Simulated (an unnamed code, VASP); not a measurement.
## Cross-check of Mg27Fe7Si28 between VASP and the unnamed code

Aim: how closely do two programs agree when they are given the same cell, functional and k mesh? Of the first pair: The structure shown is frame 30 of the unnamed code's trajectory.

Main program and level: unnamed code; plane waves, with VASP 6.6.1 beside it; PBE.

## (1) The starting structure

The cell holds 62 atoms: 27 Mg, 28 Si and 7 Fe. Cell: a = 11.404 Å, b = 11.404 Å, c = 11.404 Å, α = 90.0°, β = 90.0°, γ = 90.0°. As first built, before any earlier steps moved the atoms or strained the cell (in the runner's words): 62 atoms (27 Mg, 28 Si, 7 Fe) placed at random at 2.32 g/cm^3, melted at 2000 K for 10 ps at fixed volume with the MEAM Al-Si-Mg-Cu-Fe potential (Jelinek et al., Phys. Rev. B 85, 245102 (2012)). Snapshot at the end of a hold of 10 ps at 1500 K and zero pressure.

## (2) the unnamed code: dynamics, PBE

The unnamed code runs on its default PAW (the set named soft_2) files.

One frame of this run of dynamics is then solved in both programs, so the motion causes no difference.

Contents of input.yaml:

```yaml
crystal:
  lattice:
    - [11.40446, 0.0, 0.0]
    - [0.0, 11.40446, 0.0]
    - [0.0, 0.0, 11.40446]
  atoms:
    - { symbol: Mg, position: [0.88698, 0.54625, 0.97141] }
    - { symbol: Mg, position: [0.47194, 0.33857, 0.05933] }
    - { symbol: Mg, position: [0.4475, 0.19186, 0.80957] }
    - { symbol: Mg, position: [0.06911, 0.1271, 0.21842] }
    - { symbol: Mg, position: [0.59552, 0.58538, 0.08938] }
    - { symbol: Mg, position: [0.81164, 0.22754, 0.69395] }
    - { symbol: Mg, position: [0.41913, 0.00253, 0.13011] }
    - { symbol: Mg, position: [0.38796, 0.41561, 0.54091] }
    - { symbol: Mg, position: [0.24369, 0.42334, 0.22254] }
    - { symbol: Mg, position: [0.96156, 0.84014, 0.15124] }
    - { symbol: Mg, position: [0.5922, 0.66308, 0.5357] }
    - { symbol: Mg, position: [0.16848, 0.45596, 0.97222] }
    - { symbol: Mg, position: [0.2456, 0.99865, 0.52829] }
    - { symbol: Mg, position: [0.28004, 0.24249, 0.38797] }
    - { symbol: Mg, position: [0.81153, 0.28405, 0.01585] }
    - { symbol: Mg, position: [0.04993, 0.16522, 0.66062] }
    - { symbol: Mg, position: [0.16453, 0.46015, 0.60671] }
    - { symbol: Mg, position: [0.2383, 0.78292, 0.30188] }
    - { symbol: Mg, position: [0.99696, 0.76575, 0.71482] }
    - { symbol: Mg, position: [0.82852, 0.48843, 0.71448] }
    - { symbol: Mg, position: [0.18941, 0.09083, 0.92091] }
    - { symbol: Mg, position: [0.88956, 0.6936, 0.39843] }
    - { symbol: Mg, position: [0.44214, 0.4925, 0.81468] }
    - { symbol: Mg, position: [0.20827, 0.76002, 0.95083] }
    - { symbol: Mg, position: [0.32848, 0.83826, 0.71797] }
    - { symbol: Mg, position: [0.57855, 0.95082, 0.72734] }
    - { symbol: Mg, position: [0.7286, 0.90722, 0.01707] }
    - { symbol: Si, position: [0.27158, 0.23295, 0.06297] }
    - { symbol: Si, position: [0.7828, 0.98013, 0.63079] }
    - { symbol: Si, position: [0.99312, 0.19196, 0.89281] }
    - { symbol: Si, position: [0.88598, 0.06311, 0.08504] }
    - { symbol: Si, position: [0.59186, 0.08768, 0.32326] }
    - { symbol: Si, position: [0.85586, 0.40981, 0.3165] }
    - { symbol: Si, position: [0.66197, 0.8946, 0.2958] }
    - { symbol: Si, position: [0.60681, 0.14098, 0.08482] }
    - { symbol: Si, position: [0.00012, 0.39683, 0.16044] }
    - { symbol: Si, position: [0.42911, 0.77006, 0.1254] }
    - { symbol: Si, position: [0.67072, 0.12918, 0.87236] }
    - { symbol: Si, position: [0.34962, 0.6932, 0.51011] }
    - { symbol: Si, position: [0.09592, 0.57136, 0.77478] }
    - { symbol: Si, position: [0.48117, 0.78615, 0.33781] }
    - { symbol: Si, position: [0.8885, 0.76803, 0.93926] }
    - { symbol: Si, position: [0.10868, 0.9325, 0.75138] }
    - { symbol: Si, position: [0.1378, 0.65594, 0.48652] }
    - { symbol: Si, position: [0.55356, 0.38074, 0.30485] }
    - { symbol: Si, position: [0.64038, 0.34848, 0.84217] }
    - { symbol: Si, position: [0.49538, 0.03932, 0.54909] }
    - { symbol: Si, position: [0.24569, 0.29243, 0.83131] }
    - { symbol: Si, position: [0.83602, 0.91953, 0.44372] }
    - { symbol: Si, position: [0.19693, 0.93616, 0.13448] }
    - { symbol: Si, position: [0.82933, 0.22943, 0.44931] }
    - { symbol: Si, position: [0.55492, 0.24152, 0.60629] }
    - { symbol: Si, position: [0.69422, 0.54878, 0.31207] }
    - { symbol: Si, position: [0.93333, 0.50836, 0.49975] }
    - { symbol: Si, position: [0.72828, 0.73618, 0.17498] }
    - { symbol: Fe, position: [0.819, 0.07605, 0.30942], spin: 2.2 }
    - { symbol: Fe, position: [0.4851, 0.20282, 0.42288], spin: 2.2 }
    - { symbol: Fe, position: [0.6843, 0.09478, 0.5007], spin: 2.2 }
    - { symbol: Fe, position: [0.66493, 0.33106, 0.47042], spin: 2.2 }
    - { symbol: Fe, position: [0.44011, 0.96833, 0.38234], spin: 2.2 }
    - { symbol: Fe, position: [0.71298, 0.27352, 0.26858], spin: 2.2 }
    - { symbol: Fe, position: [0.62197, 0.88794, 0.49907], spin: 2.2 }
magnetization:
  spin_polarized: true
kpoints:
  mp_grid: { grid: [1, 1, 1] }
hamiltonian:
  xc: pbe
scf:
  occupations: { method: gaussian, width: 0.05 }
  lower_state_search: "off"
output:
  forces: true
md:
  timestep: 2.0
  n_steps: 90
  ensemble: nvt_langevin
  temperature: 300
  initial_velocities: maxwell_boltzmann
  seed: 5263
```

Started as:

```sh
dft run input.yaml --threads 8 --pin off --max-ram 15872MiB --backend cpu --events-out ev --progress --plain --runs-dir out
```

Numbers of over 12 decimals in the logs are rounded to 6 here.

The log of the run:

```text
Warning: md: disabling space-group detection — thermal motion breaks the input geometry's symmetry, so no spatial operation reduces the k-mesh or symmetrises the density; time reversal is kept, so that k and −k are solved as one point where they differ and the mesh holds both, and exact exchange and, on two spinor components, a DFT+U term hold to it where the run has them: on two components no moment then forms, and  [...]
Engine: dft, aarch64-unknown-linux-gnu
Pseudopotentials: kind: paw
Pseudopotential: Mg, paw, valence charge 10, recommended cutoff 420 eV (normal), Mg.paw
Pseudopotential: Si, paw, valence charge 4, recommended cutoff 420 eV (normal), Si.paw
Pseudopotential: Fe, paw, valence charge 16, recommended cutoff 420 eV (normal), Fe.paw
Functional definition: PBE
  parameter kappa = 0.804
  parameter beta = 0.066725
  exchange = pbe_x(kappa = kappa, mu = beta*pi^2/3)
  correlation = pbe_c(beta = beta)
Crystal: 62 atoms, lattice volume = 1483.284 Å³
Basis set: ecut = 420 eV, 28991 PW (Γ), exchange–correlation on 160×160×160 points (8 copies of the dense FFT grid, shifted against one another)
Bands: 317, of which v1, the nominal top of the filled ones, is band 247 counted from 1 (246 counted from 0)
Symmetry: 1 space group operations
k-points: 1
Non-local potential: Mg, projectors of the file, l = 0: 3, l = 1: 2, l = 2: 1
Non-local potential: Si, projectors of the file, l = 0: 2, l = 1: 2, l = 2: 2
Non-local potential: Fe, projectors of the file, l = 0: 3, l = 1: 2, l = 2: 3, l = 3: 1
PAW form: soft (Blöchl's): semilocal exchange-correlation on the pseudo side does not see the compensation charge
PAW one-centre angular grid: Mg, 110 points (default); XC on 64 Gauss nodes
PAW one-centre angular grid: Si, 110 points (default); XC on 64 Gauss nodes
PAW one-centre angular grid: Fe, 590 points (default); XC on 64 Gauss nodes
Initial density: superposition of atomic densities (chi_scale 0.1, normalization cell)
Starting moments: Σ|m| = 15.4 μB on 7 of 62 sites
Initial wavefunctions: pseudopotential atomic-orbital guess
Functional: x = pbe(κ = 0.804, μ = 0.219515), c = pbe(β = 0.066725)
SCF iter   1: F=—  HF=-101131.628359 eV  |F-HF|=—  |Δ(HF+E_count)|=         —  Δρ=1.11e-1 (↑2.64e-2 ↓1.11e-1)  dr2=8.74e2  dr2_m=2.65e1  M=2.075 μB ∫|m|=4.684 μB  β_m=0.30  ethr=3.10e-3  ⟨swp⟩=6.0  Hψ=2474  notcnv=0  defer=34
preconditioner: auto → Resta (q_TF=auto, 2.271 Å⁻¹)  ε∞=5.8  [insulator: Δε(μ)=0.054 eV  Ē_g=6.557 eV  σ=0.050 eV  W_gap=0.55  n_scr=256 (ndim 8)  ℏωp=14.4 eV  f_vac=0.014  D(μ)=20.37/eV (n_scr^D=92)  ε∞_Penn≈5.8]
spin=Collinear: Resta preconditioning applied to the charge; magnetization (m = ρ↑ − ρ↓) channel mixes plain (no charge-response kernel on spin).
SCF iter   2: F=—  HF=-101221.386521 eV  |F-HF|=—  |Δ(HF+E_count)|=    8.98e1  Δρ=1.99e-1 (↑1.99e-1 ↓1.24e-1)  dr2=3.22e3  dr2_m=1.92e1  M=3.470 μB ∫|m|=4.315 μB  β_m=0.30  ethr=3.10e-3  ⟨swp⟩=5.0  Hψ=1330  notcnv=0  defer=116
preconditioner: auto → Kerker (q_TF=auto, 2.271 Å⁻¹)  [metal: Δε(μ)=0.016 eV  Ē_g=6.446 eV  σ=0.050 eV  W_gap=0.18  n_scr=256 (ndim 8)  ℏωp=14.4 eV  f_vac=0.013  D(μ)=44.32/eV (n_scr^D=304)]
spin=Collinear: Kerker preconditioning applied to the charge; magnetization (m = ρ↑ − ρ↓) channel mixes plain (no charge-response kernel on spin).
SCF iter   3: F=—  HF=-101093.602094 eV  |F-HF|=—  |Δ(HF+E_count)|=    1.28e2  Δρ=4.03e-2 (↑1.50e-2 ↓4.03e-2)  dr2=1.98e2  dr2_m=3.30e0  M=3.501 μB ∫|m|=6.134 μB  β_m=0.30  ethr=3.10e-3  ⟨swp⟩=3.0  Hψ=1274  notcnv=0  defer=113
SCF iter   4: F=—  HF=-101131.581442 eV  |F-HF|=—  |Δ(HF+E_count)|=    3.80e1  Δρ=1.19e-1 (↑1.19e-1 ↓9.67e-2)  dr2=1.99e3  dr2_m=2.06e0  M=4.978 μB ∫|m|=6.926 μB  β_m=0.30  ethr=3.10e-3  ⟨swp⟩=4.5  Hψ=1308  notcnv=0  defer=113
SCF iter   5: F=—  HF=-101089.756398 eV  |F-HF|=—  |Δ(HF+E_count)|=    4.18e1  Δρ=5.86e-2 (↑5.86e-2 ↓4.50e-2)  dr2=2.95e2  dr2_m=1.53e0  M=6.296 μB ∫|m|=8.536 μB  β_m=0.30  ethr=3.10e-3  ⟨swp⟩=3.0  Hψ=1251  notcnv=0  defer=118
SCF iter   6: F=—  HF=-101081.719651 eV  |F-HF|=—  |Δ(HF+E_count)|=    8.04e0  Δρ=1.33e-2 (↑1.33e-2 ↓1.12e-2)  dr2=6.62e0  dr2_m=7.32e-1  M=6.473 μB ∫|m|=9.372 μB  β_m=0.30  ethr=3.10e-3  ⟨swp⟩=4.0  Hψ=1820  notcnv=0  defer=113
SCF iter   7: F=—  HF=-101084.890946 eV  |F-HF|=—  |Δ(HF+E_count)|=    3.17e0  Δρ=4.40e-2 (↑3.20e-2 ↓4.40e-2)  dr2=1.59e2  dr2_m=1.60e0  M=9.014 μB ∫|m|=11.275 μB  β_m=1.00  ethr=1.34e-3  ⟨swp⟩=4.0  Hψ=1794  notcnv=0  defer=108
[...]
SCF iter  19: F=—  HF=-101091.180930 eV  |F-HF|=—  |Δ(HF+E_count)|=   1.08e-6  Δρ=7.30e-6 (↑3.80e-6 ↓7.30e-6)  dr2=1.48e-6  dr2_m=2.06e-7  M=14.021 μB ∫|m|=17.757 μB  β_m=0.29  ethr=6.25e-10  ⟨swp⟩=2.0  Hψ=1052  notcnv=0
SCF iter  20: F=—  HF=-101091.180930 eV  |F-HF|=—  |Δ(HF+E_count)|=   8.76e-8  Δρ=8.25e-6 (↑4.05e-6 ↓8.25e-6)  dr2=2.52e-6  dr2_m=1.65e-7  M=14.021 μB ∫|m|=17.757 μB  β_m=0.24  ethr=2.99e-10  ⟨swp⟩=1.5  Hψ=679  notcnv=0
SCF iter  21: F=—  HF=-101091.180930 eV  |F-HF|=—  |Δ(HF+E_count)|=   6.14e-8  Δρ=3.31e-6 (↑2.38e-6 ↓3.31e-6)  dr2=3.04e-7  dr2_m=6.22e-8  M=14.021 μB ∫|m|=17.757 μB  β_m=0.39  ethr=2.99e-10  ⟨swp⟩=1.0  Hψ=634  notcnv=0
SCF iter  22: F=—  HF=-101091.180930 eV  |F-HF|=—  |Δ(HF+E_count)|=   9.31e-8  Δρ=6.95e-6 (↑2.95e-6 ↓6.95e-6)  dr2=1.75e-6  dr2_m=8.72e-8  M=14.021 μB ∫|m|=17.757 μB  β_m=0.32  ethr=6.15e-11  ⟨swp⟩=2.0  Hψ=1042  notcnv=0  recentre
SCF iter  23: F=—  HF=-101091.180930 eV  |F-HF|=—  |Δ(HF+E_count)|=   1.20e-8  Δρ=4.16e-6 (↑3.10e-6 ↓4.16e-6)  dr2=8.69e-7  dr2_m=3.13e-8  M=14.021 μB ∫|m|=17.758 μB  β_m=0.27  ethr=6.15e-11  ⟨swp⟩=2.0  Hψ=1044  notcnv=0
SCF iter  24: F=—  HF=-101091.180930 eV  |F-HF|=—  |Δ(HF+E_count)|=   6.24e-9  Δρ=4.68e-6 (↑1.74e-6 ↓4.68e-6)  dr2=6.21e-7  dr2_m=6.46e-8  M=14.021 μB ∫|m|=17.758 μB  β_m=0.23  ethr=6.15e-11  ⟨swp⟩=2.0  Hψ=742  notcnv=0
SCF iter  25: F=—  HF=-101091.180930 eV  |F-HF|=—  |Δ(HF+E_count)|=   2.02e-8  Δρ=1.84e-6 (↑9.07e-7 ↓1.84e-6)  dr2=1.09e-7  dr2_m=1.28e-8  M=14.021 μB ∫|m|=17.758 μB  β_m=0.20  ethr=6.15e-11  ⟨swp⟩=2.0  Hψ=696  notcnv=0
SCF iter  26: F=-101091.180930 eV  HF=-101091.180930 eV  |F-HF|=1.77e-8  |Δ(HF+E_count)|=   5.36e-9  Δρ=8.74e-7 (↑5.97e-7 ↓8.74e-7)  dr2=2.61e-8  dr2_m=4.15e-9  M=14.021 μB ∫|m|=17.758 μB  ethr=2.02e-11  ⟨swp⟩=3.0  Hψ=1304  notcnv=0
SCF 91 converged in 26 iterations: F = -101091.180930 eV  dr2 = 2.61e-8
md step    90: t =   180.00 fs  T =   510.8 K  F+E_penalty+E_count = -101091.18093034 eV  E_kin = 4.093608 eV  (26 SCF iters)
SCF converged after 26 iterations
Magnetization: 14.0211 μB (254.0105 up, 239.9895 down)
Absolute magnetization: 17.7801 μB (∫|ρ↑−ρ↓|, with the PAW one-centre terms)
Spin contamination: 1.5010 ħ² per cell (⟨S²⟩ above its minimum at these occupations)
Per-site moments (μB) at R_I (Å): [(0.00509152, 1.108400), (0.00285116, 1.183139), (0.00243878, 1.107973), (-0.00401511, 1.135327), (-0.010754, 1.294483), (-0.00607467, 1.136626), (-0.013077, 1.198526), (-0.0022421, 1.091946), (0.017909, 1.196283), (-0.000963371, 1.125264), (0.00774995, 1.165303), (-0.000930908, 1.087589), (0.00440527, 1.081968), (0.00946529, 1.066854), (0.00130695, 1.181171), (0.012330, 1.136064), ( [...]
Free energy (F): -101091.180930 eV
Harris-Foulkes:  -101091.180930 eV  (|F-HF|=1.77e-8)
Internal energy: -101091.165212 eV  (E = F + TS)
E sigma→0 (E₀):  -101091.173071 eV
Entropy (-TS):   -0.015718 eV (-0.254 meV/atom)
Fermi energy:    5.216359 eV
--- Per-component energies (eV) ---
  E_band       = -12752.712316
  E_kinetic    = 5521.280311
  E_local      = -88920.981373  (includes V_loc(G=0)·N_el)
  E_nonlocal   = 4839.317707
  E_hartree    = 36030.414467
  E_xc         = -3094.757602
  E_vxc        = -3302.995073  (∫ρ·V_xc dr)
  E_paw        = -31825.540998  (= ΣΔE_a)
  E_vpaw       = -2950.158213  (= ΣTr[D̂ρ^β])
  E_aug_tail   = 0.006120  (compensation charges beyond the density's cutoff)
  E_ewald      = -23640.903844
  E_smearing   = -0.015718  (= −TS)
  E_closure    = -0.000000  (closes the sum)
  Σ components = -101091.180930   (vs F -101091.180930, Δ=0.00e0)
--- Forces (eV/Å), atoms counted from 1 ---
  atom   1  Mg    -0.04228381     0.29754820    -0.12945190
  atom   2  Mg     0.17933632     0.20807302     0.13232932
  atom   3  Mg    -0.41194662    -0.05243777     0.00774679
  atom   4  Mg     0.20178353     0.02763985    -0.19528616
  atom   5  Mg    -0.13064773     0.17695449     0.43856736
  atom   6  Mg     0.04749401    -0.10272573    -0.12492040
  atom   7  Mg    -0.41132143    -0.30956715     0.25501846
  atom   8  Mg     0.11938414     0.28008059    -0.04276978
  atom   9  Mg    -0.05129424    -0.02396141     0.12151512
  atom  10  Mg     0.10536782     0.07307326    -0.12486489
  atom  11  Mg    -0.21108808     0.18259245     0.19536748
  atom  12  Mg     0.11795244     0.18012502     0.14153045
  atom  13  Mg    -0.21549060    -0.38038623     0.28383802
  atom  14  Mg    -0.54201795    -0.36102496    -0.06276054
  atom  15  Mg     0.14852061    -0.36684407     0.43513012
  atom  16  Mg    -0.02763800     0.17955325     0.30365038
  atom  17  Mg    -0.58510743     0.17373834    -0.60656716
  atom  18  Mg    -0.50309665    -0.13534248    -0.12226262
  atom  19  Mg     0.23489526    -0.27235733     0.36392933
  atom  20  Mg    -0.23560634    -0.06218710     0.05822728
  atom  21  Mg     0.04367286     0.21089570     0.02286411
  atom  22  Mg    -0.03466501    -0.30744154    -0.09544829
  atom  23  Mg     0.70300938    -0.22073728     0.73265064
  atom  24  Mg    -0.40815111    -0.63557386    -0.93834868
[...]
atom  55  Si    -0.50388704     0.00178643     0.40836321
  atom  56  Fe    -0.03747593    -0.11895939     0.99505988
  atom  57  Fe     0.70599606    -0.39083073    -0.38337194
  atom  58  Fe    -0.45335878     0.87523421    -0.32640567
  atom  59  Fe     0.23142611    -0.38363657    -0.45104813
  atom  60  Fe     0.74823186    -0.12856302    -0.53812711
  atom  61  Fe     0.35444661    -0.00993093    -0.15485439
  atom  62  Fe    -0.77474779    -0.54178750    -0.43627104
  max |Σ_I F_I| component: 5.09e-5 eV/Å
--- MD trajectory: 90 steps, t = 0.0 → 180.0 fs ---
  final state: T = 510.8 K   F+E_penalty+E_count = -101091.18093034 eV   E_kin = 4.093608 eV
```

Elapsed: 46 min, on 8 threads of Arm Neoverse V1, shared host; peak memory 2.8 GiB.

(Continued in part 2 of 3.)

[Lines on the potential files, build, host, timing and source positions are cut from VASP's logs without a mark.]

[Logs are printed without paths, hosts, clocks, repeated set-up lines and the standing remarks that a program may print on its own settings, such as how far it seeks lower states.]

[Hosts, paths, dates, database ids (printed as entryN), source tags and the programs' standing remarks are cut or masked in the printed files.]

[VASP runs that did not converge can be left out without a line of their own.]
